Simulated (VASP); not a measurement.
# TiNiH (Cmcm) in VASP: reference runs

How does TiNiH come out in PBE? The cell is run as given and disturbed.

All numbers are computed with VASP 6.6.1; they aren't measurements. Logs are shortened: lines on timing, memory, paths and dates and some standing lists are left out, and cuts for length are marked.

**1. The structure**

Symmetry: Cmcm, No. 63, orthorhombic system. Conventional cell: a = 3.338 Å, b = 9.496 Å, c = 3.841 Å, α = 90.00°, β = 90.00°, γ = 90.00°. Around Ni (site symmetry m2m) lie 2 H at 1.67 Å. Ti (site symmetry m2m) is surrounded by 3 H at 2.00 to 2.13 Å. H (site symmetry m2m) is surrounded by 2 Ni at 1.67 Å.

The cell comes from a database or a generator and needn't be the stable form of this composition.

**2. Single point, PBE, collinear spin, ferromagnetic start (atoms moved at random, drawn with an rms of 0.05 Å)**

INCAR reads:

```
PREC     = Accurate       # precision mode
ENCUT    = 520            # plane-wave cutoff, eV
EDIFF    = 1E-7           # SCF threshold, eV
ISMEAR   = -1             # smearing method
SIGMA    = 0.05           # smearing width, eV
LREAL    = False          # projectors in reciprocal space
LASPH    = True           # aspherical terms in the spheres
NELM     = 100            # most SCF steps
ALGO     = Normal         # electronic algorithm
ISIF     = 2              # what is computed and relaxed
LWAVE    = False          # write WAVECAR
LCHARG   = False          # write CHGCAR
ISPIN    = 2              # spin polarisation
MAGMOM   = 1 1 1 1 0 0    # initial moments
LORBIT   = 11             # projections on sites
LMAXMIX  = 4              # l up to which the mixer works
GGA      = PE             # functional
NBANDS   = 36             # bands
```

KPOINTS reads:

```
Automatic mesh
0
Gamma
  8 8 7
```

POSCAR reads:

```
TiNiH
1.0
    1.6690910000     -4.7477900000      0.0000000000
    1.6690910000      4.7477900000      0.0000000000
    0.0000000000      0.0000000000      3.8405000000
Ni Ti H
2 2 2
Direct
    0.4297590000      0.5951220000      0.2587970000
    0.5897220000      0.4101410000      0.7644030000
    0.1488940000      0.8628500000      0.2589260000
    0.8692960000      0.1486300000      0.7518880000
    0.9016650000      0.0637810000      0.2503260000
    0.0855170000      0.9259900000      0.7508700000
```

Potentials or basis: VASP PAW PBE potentials, release 64 (Ni, Ti_sv, H).

Launch:

```console
$ cat potpaw_PBE.64/Ni/POTCAR potpaw_PBE.64/Ti_sv/POTCAR potpaw_PBE.64/H/POTCAR > POTCAR
$ mpirun -np 1 vasp_std > vasp.out
```

OUTCAR:

```text
PREC = Accurate
   ENCUT = 520
   EDIFF = 1E-7
   ISMEAR = -1
   LREAL = False
   LASPH = True
   NELM = 100
   ISIF = 2
   ISPIN = 2
   LORBIT = 11
   GGA = PE

 ion  position               nearest neighbor table
   1  0.430  0.595  0.259-   5 1.57   5 1.77   2 2.51   2 2.54   4 2.57   4 2.59   3 2.60   4 2.61
                             4 2.63   3 2.70   3 2.73
   2  0.590  0.410  0.764-   6 1.65   6 1.69   1 2.51   1 2.54   3 2.57   4 2.57   3 2.59   3 2.60
                             3 2.62   4 2.73   4 2.76
   3  0.149  0.863  0.259-   2 2.57   2 2.59   2 2.60   1 2.60   2 2.62   1 2.70   1 2.73
   4  0.869  0.149  0.752-   2 2.57   1 2.57   1 2.59   1 2.61   1 2.63   2 2.73   2 2.76
   5  0.902  0.064  0.250-   1 1.57   1 1.77
   6  0.086  0.926  0.751-   2 1.65   2 1.69

  LATTYP: Found a base centered orthorhombic cell.
 ALAT       =     3.3381820000
 B/A-ratio  =     2.8445363374
 C/A-ratio  =     1.1504765169

  Lattice vectors:

 A1 = (   1.6690910000,  -4.7477900000,   0.0000000000)
 A2 = (   1.6690910000,   4.7477900000,   0.0000000000)
 A3 = (   0.0000000000,   0.0000000000,   3.8405000000)

Analysis of symmetry for initial positions (statically):
=====================================================================
 Subroutine PRICEL returns:
 Original cell was already a primitive cell.

 Routine SETGRP: Setting up the symmetry group for a
 base centered orthorhombic supercell.

 Subroutine GETGRP returns: Found  1 space group operations
 (whereof  1 operations were pure point group operations)
 out of a pool of  8 trial point group operations.

The static configuration has the point symmetry C_1 .

Analysis of symmetry for dynamics (positions and initial velocities):
=====================================================================
 Subroutine PRICEL returns:
 Original cell was already a primitive cell.

 Routine SETGRP: Setting up the symmetry group for a
 base centered orthorhombic supercell.

 Subroutine GETGRP returns: Found  1 space group operations
 (whereof  1 operations were pure point group operations)
 out of a pool of  8 trial point group operations.

The dynamic configuration has the point symmetry C_1 .

Analysis of structural, dynamic, and magnetic symmetry:
=====================================================================
 Subroutine PRICEL returns:
 Original cell was already a primitive cell.

 Routine SETGRP: Setting up the symmetry group for a
 base centered orthorhombic supercell.

 Subroutine GETGRP returns: Found  1 space group operations
 (whereof  1 operations were pure point group operations)
 out of a pool of  8 trial point group operations.

[... 149 lines left out ...]

 Free energy of the ion-electron system (eV)
  ---------------------------------------------------
  ext. energy  EPLUGINS =         0.00000000
  ---------------------------------------------------
  free energy    TOTEN  =       -35.04624434 eV

  energy without entropy =      -35.00729578  energy(sigma->0) =      -35.02677006

 E-fermi :   8.5359     XC(G=0): -12.1241

 val. band max:        8.5353495926   @ k =  -0.1250  -0.3750  -0.2857
 cond. band min:       8.5384497722   @ k =   0.5000  -0.2500   0.1429
 fundamental gap:      0.0031001796
 Fermi energy:         8.5359052404

 spin component 1

 k-point     1 :       0.0000    0.0000    0.0000
  band No.  band energies     occupation
      1     -48.6394      1.00000
      2     -48.6116      1.00000
      3     -24.9532      1.00000
      4     -24.9451      1.00000
      5     -24.8615      1.00000
      6     -24.8038      1.00000
[... 901 lines left out ...]
     34      16.6092      0.00000
     35      16.7734      0.00000

 [... further k-points ...]

 spin component 2

 k-point     1 :       0.0000    0.0000    0.0000
  band No.  band energies     occupation
      1     -48.6394      1.00000
      2     -48.6115      1.00000
      3     -24.9532      1.00000
      4     -24.9451      1.00000
      5     -24.8615      1.00000
      6     -24.8038      1.00000
[... 901 lines left out ...]
     34      16.6092      0.00000
     35      16.7734      0.00000

 [... further k-points ...]

 [bands above 35 left out]

------------------------ aborting loop because EDIFF is reached ----------------------------------------

  FORCE on cell =-STRESS in cart. coord.  units (eV):
  Direction    XX          YY          ZZ          XY          YZ          ZX
  --------------------------------------------------------------------------------------
  -------------------------------------------------------------------------------------
  Total        0.7002944      0.3719628      0.1595545     -0.0142620      0.1550133     -0.0177744
  in kB       18.4332511      9.7908585      4.1998165     -0.3754067      4.0802815     -0.4678608
  external PRESSURE =      10.8079754 kB  Pullay stress =       0.0000000 kB

 VOLUME and BASIS-vectors are now :
 -----------------------------------------------------------------------------
  energy-cutoff  :      520.00
  volume of cell :       60.87
      direct lattice vectors                 reciprocal lattice vectors
     1.669091000 -4.747790000  0.000000000     0.299564254 -0.105312156  0.000000000
     1.669091000  4.747790000  0.000000000     0.299564254  0.105312156  0.000000000
     0.000000000  0.000000000  3.840500000     0.000000000  0.000000000  0.260382763

 POSITION                                       TOTAL-FORCE (eV/Angst)
 -----------------------------------------------------------------------------------
      1.71062      0.78511      0.99391        -0.738295      0.072320      0.042453
      1.66886     -0.85261      2.93569         0.168568      0.058421     -0.160400
      1.68869      3.38971      0.99441         0.010219     -0.053130     -0.124807
      1.69901     -3.42157      2.88763        -0.056174     -0.021892      0.071737
      1.61142     -3.97810      0.96138         0.724848      0.084137      0.032197
      1.68830      3.99039      2.88372        -0.109165     -0.139857      0.138819
 -----------------------------------------------------------------------------------
    total drift:                                0.000010     -0.000100      0.000345

  FREE ENERGIE OF THE ION-ELECTRON SYSTEM (eV)
  ---------------------------------------------------
  free  energy   TOTEN  =       -35.0462443391 eV

  energy  without entropy=      -35.0072957790  energy(sigma->0) =      -35.02677006

 total charge

# of ion       s       p       d       tot
------------------------------------------
    1        0.576   0.589   8.358   9.522
    2        0.574   0.586   8.351   9.511
    3        2.194   6.141   1.845  10.180
    4        2.194   6.142   1.846  10.182
    5        0.557   0.035   0.000   0.592
    6        0.553   0.033   0.000   0.586
--------------------------------------------------
tot          6.648  13.526  20.400  40.574

 magnetization (x)

# of ion       s       p       d       tot
------------------------------------------
    1       -0.000   0.000  -0.000  -0.000
    2        0.000   0.000  -0.000  -0.000
    3        0.000   0.000   0.000   0.000
    4       -0.000  -0.000   0.000   0.000
    5        0.000   0.000   0.000   0.000
    6        0.000   0.000   0.000   0.000
--------------------------------------------------
tot          0.000   0.000   0.000   0.000
```

It took 32 min on 1 thread of Intel Xeon Platinum 8488C (Sapphire Rapids), shared host; peak memory 0.79 GiB.

Results:

* Free energy: -35.0462 eV
* Pressure: 1.1 GPa
* Largest force: 0.743 eV/Å
* Band gap on the k mesh: none (metal or under the smearing width)
* Net moment: 0.00 μB per cell
* Valence electrons inside the program's atomic spheres: Ni 9.52, 9.51; Ti 10.18; H 0.59

Forces in eV/Å, atoms in the order of the input:
```
Ni  -0.738  0.072  0.042
Ni   0.169  0.058 -0.160
Ti   0.010 -0.053 -0.125
Ti  -0.056 -0.022  0.072
H    0.725  0.084  0.032
H   -0.109 -0.140  0.139
```

Stress tensor (GPa, compression positive):
```
 1.84 -0.04 -0.05
-0.04  0.98  0.41
-0.05  0.41  0.42
```

**3. Single point, PBE, collinear spin, ferromagnetic start**

INCAR reads:

```
  PREC = Accurate
  ENCUT = 520
  EDIFF = 1E-7
  ISMEAR = -1
  SIGMA = 0.05
  LREAL = F
  LASPH = T
  NELM = 150
  ALGO = Normal
  ISIF = 2
  LWAVE = F
  LCHARG = F
  ISPIN = 2
  MAGMOM = 1 1 1 1 0 0
  LORBIT = 11
  LMAXMIX = 4
  GGA = PE
  NBANDS = 36
```

KPOINTS reads:

```
regular mesh
0
Gamma
  8 8 7
```

POSCAR reads:

```
TiNiH
1.0
    1.6690910000     -4.7477900000      0.0000000000
    1.6690910000      4.7477900000      0.0000000000
    0.0000000000      0.0000000000      3.8405000000
Ni Ti H
2 2 2
Direct
    0.4140550000      0.5859450000      0.2500000000
    0.5859450000      0.4140550000      0.7500000000
    0.1418570000      0.8581430000      0.2500000000
    0.8581430000      0.1418570000      0.7500000000
    0.9177660000      0.0822340000      0.2500000000
    0.0822340000      0.9177660000      0.7500000000
```

Potentials or basis: VASP PAW PBE potentials, release 64 (Ni, Ti_sv, H).

Launch:

```console
$ cat potpaw_PBE.64/Ni/POTCAR potpaw_PBE.64/Ti_sv/POTCAR potpaw_PBE.64/H/POTCAR > POTCAR
$ mpirun -np 1 vasp_std > vasp.out
```

OUTCAR:

```text
PREC = Accurate
   ENCUT = 520
   EDIFF = 1E-7
   ISMEAR = -1
   LREAL = F
   LASPH = T
   NELM = 150
   ISIF = 2
   ISPIN = 2
   LORBIT = 11
   GGA = PE

 ion  position               nearest neighbor table
   1  0.414  0.586  0.250-   5 1.67   5 1.67   2 2.52   2 2.52   3 2.58   4 2.60   4 2.60   4 2.60
                             4 2.60   3 2.73   3 2.73
   2  0.586  0.414  0.750-   6 1.67   6 1.67   1 2.52   1 2.52   4 2.58   3 2.60   3 2.60   3 2.60
                             3 2.60   4 2.73   4 2.73
   3  0.142  0.858  0.250-   1 2.58   2 2.60   2 2.60   2 2.60   2 2.60   1 2.73   1 2.73
   4  0.858  0.142  0.750-   2 2.58   1 2.60   1 2.60   1 2.60   1 2.60   2 2.73   2 2.73
   5  0.918  0.082  0.250-   1 1.67   1 1.67
   6  0.082  0.918  0.750-   2 1.67   2 1.67

  LATTYP: Found a base centered orthorhombic cell.
 ALAT       =     3.3381820000
 B/A-ratio  =     2.8445363374
 C/A-ratio  =     1.1504765169

  Lattice vectors:

 A1 = (   1.6690910000,  -4.7477900000,   0.0000000000)
 A2 = (   1.6690910000,   4.7477900000,   0.0000000000)
 A3 = (   0.0000000000,   0.0000000000,   3.8405000000)

Analysis of symmetry for initial positions (statically):
=====================================================================
 Subroutine PRICEL returns:
 Original cell was already a primitive cell.

 Routine SETGRP: Setting up the symmetry group for a
 base centered orthorhombic supercell.

 Subroutine GETGRP returns: Found  8 space group operations
 (whereof  4 operations were pure point group operations)
 out of a pool of  8 trial point group operations.

The static configuration has the point symmetry C_2h.
 The point group associated with its full space group is D_2h.

Analysis of symmetry for dynamics (positions and initial velocities):
=====================================================================
 Subroutine PRICEL returns:
 Original cell was already a primitive cell.

 Routine SETGRP: Setting up the symmetry group for a
 base centered orthorhombic supercell.

[... 190 lines left out ...]
      1     -48.6381      1.00000
      2     -48.6102      1.00000
      3     -24.9520      1.00000
      4     -24.9430      1.00000
      5     -24.8598      1.00000
      6     -24.8010      1.00000
[... 901 lines left out ...]
     34      14.4762      0.00000
     35      16.9456      0.00000

 [... further k-points ...]

 spin component 2

 k-point     1 :       0.0000    0.0000    0.0000
  band No.  band energies     occupation
      1     -48.6380      1.00000
      2     -48.6102      1.00000
      3     -24.9520      1.00000
      4     -24.9430      1.00000
      5     -24.8598      1.00000
      6     -24.8010      1.00000
[... 901 lines left out ...]
     34      14.4762      0.00000
     35      16.9456      0.00000

 [... further k-points ...]

 [bands above 35 left out]

------------------------ aborting loop because EDIFF is reached ----------------------------------------

  FORCE on cell =-STRESS in cart. coord.  units (eV):
  Direction    XX          YY          ZZ          XY          YZ          ZX
  --------------------------------------------------------------------------------------
  -------------------------------------------------------------------------------------
  Total        0.3114899      0.2194080      0.2122040      0.0000000      0.0000000      0.0000000
  in kB        8.1990828      5.7752907      5.5856639      0.0000000      0.0000000      0.0000000
  external PRESSURE =       6.5200125 kB  Pullay stress =       0.0000000 kB

 VOLUME and BASIS-vectors are now :
 -----------------------------------------------------------------------------
  energy-cutoff  :      520.00
  volume of cell :       60.87
      direct lattice vectors                 reciprocal lattice vectors
     1.669091000 -4.747790000  0.000000000     0.299564254 -0.105312156  0.000000000
     1.669091000  4.747790000  0.000000000     0.299564254  0.105312156  0.000000000
     0.000000000  0.000000000  3.840500000     0.000000000  0.000000000  0.260382763

 POSITION                                       TOTAL-FORCE (eV/Angst)
 -----------------------------------------------------------------------------------
      1.66909      0.81610      0.96013         0.000000      0.026162      0.000000
      1.66909     -0.81610      2.88037         0.000000     -0.026162      0.000000
      1.66909      3.40078      0.96013         0.000000      0.056189      0.000000
      1.66909     -3.40078      2.88037         0.000000     -0.056189     -0.000000
      1.66909     -3.96693      0.96013         0.000000      0.086883      0.000000
      1.66909      3.96693      2.88037         0.000000     -0.086883     -0.000000
 -----------------------------------------------------------------------------------
    total drift:                                0.000000     -0.000000     -0.000000

  FREE ENERGIE OF THE ION-ELECTRON SYSTEM (eV)
  ---------------------------------------------------
  free  energy   TOTEN  =       -35.0936122463 eV

  energy  without entropy=      -35.0545545193  energy(sigma->0) =      -35.07408338

 total charge

# of ion       s       p       d       tot
------------------------------------------
    1        0.573   0.587   8.351   9.511
    2        0.573   0.587   8.351   9.511
    3        2.194   6.141   1.845  10.180
    4        2.194   6.141   1.845  10.180
    5        0.553   0.033   0.000   0.586
    6        0.553   0.033   0.000   0.586
--------------------------------------------------
tot          6.640  13.522  20.393  40.555

 magnetization (x)

# of ion       s       p       d       tot
------------------------------------------
    1       -0.000  -0.000  -0.000  -0.000
    2       -0.000  -0.000  -0.000  -0.000
    3       -0.000  -0.000   0.000   0.000
    4       -0.000  -0.000   0.000   0.000
    5        0.000  -0.000   0.000   0.000
    6        0.000  -0.000   0.000   0.000
--------------------------------------------------
tot         -0.000  -0.000  -0.000  -0.000
```

stdout:

```text
POSCAR found type information on POSCAR NiTiH
 POSCAR found :  3 types and       6 ions
 scaLAPACK will be used
 LDA part: xc-table for (Slater+PW92), standard interpolation
 POSCAR, INCAR and KPOINTS ok, starting setup
 FFT: planning ... GRIDC
 FFT: planning ... GRID_SOFT
 FFT: planning ... GRID
 WAVECAR not read
 entering main loop
```

Run time: 9.9 min. Hardware: 1 thread of Intel Xeon Platinum 8375C at 2.90GHz (Ice Lake), shared host; peak memory 0.43 GiB.

Results:

| Quantity | Value |
| --- | --- |
| Free energy | -35.0936 eV |
| Pressure | 0.7 GPa |
| Largest force | 0.087 eV/Å |
| Band gap on the k mesh | none (metal or under the smearing width) |
| Net moment | 0.00 μB per cell |
| Valence electrons inside the program's atomic spheres | Ni 9.51; Ti 10.18; H 0.59 |

Forces on the atoms (eV/Å):
```
Ni   0.000  0.026  0.000
Ni   0.000 -0.026  0.000
Ti   0.000  0.056  0.000
Ti   0.000 -0.056  0.000
H    0.000  0.087  0.000
H    0.000 -0.087  0.000
```

Stress tensor (GPa, compression positive):
```
0.82 0.00 0.00
0.00 0.58 0.00
0.00 0.00 0.56
```

Levels at points of the mesh, in eV from the Fermi level:
Spin up:
```tsv
k point	band 19	band 20	band 21	band 22	band 23	band 24	band 25	band 26	band 27	band 28
(0.00, 0.00, 0.00)	-1.66	-1.38	-0.84	0.26	0.46	0.89	1.05	1.06	1.91	2.07
(0.50, 0.00, 0.00)	-2.03	-1.96	-1.58	-0.89	-0.75	-0.14	0.68	1.22	1.43	1.95
(0.50, 0.50, 0.00)	-1.80	-1.67	-0.67	-0.08	0.32	0.82	1.02	1.38	1.61	1.96
```
Spin down:
```
           k point  band 19  band 20  band 21  band 22  band 23  band 24  band 25  band 26  band 27  band 28
(0.00, 0.00, 0.00)    -1.66    -1.38    -0.84     0.26     0.46     0.89     1.05     1.06     1.91     2.07
(0.50, 0.00, 0.00)    -2.03    -1.96    -1.58    -0.89    -0.75    -0.14     0.68     1.22     1.43     1.95
(0.50, 0.50, 0.00)    -1.80    -1.67    -0.67    -0.08     0.32     0.82     1.02     1.38     1.61     1.96
```
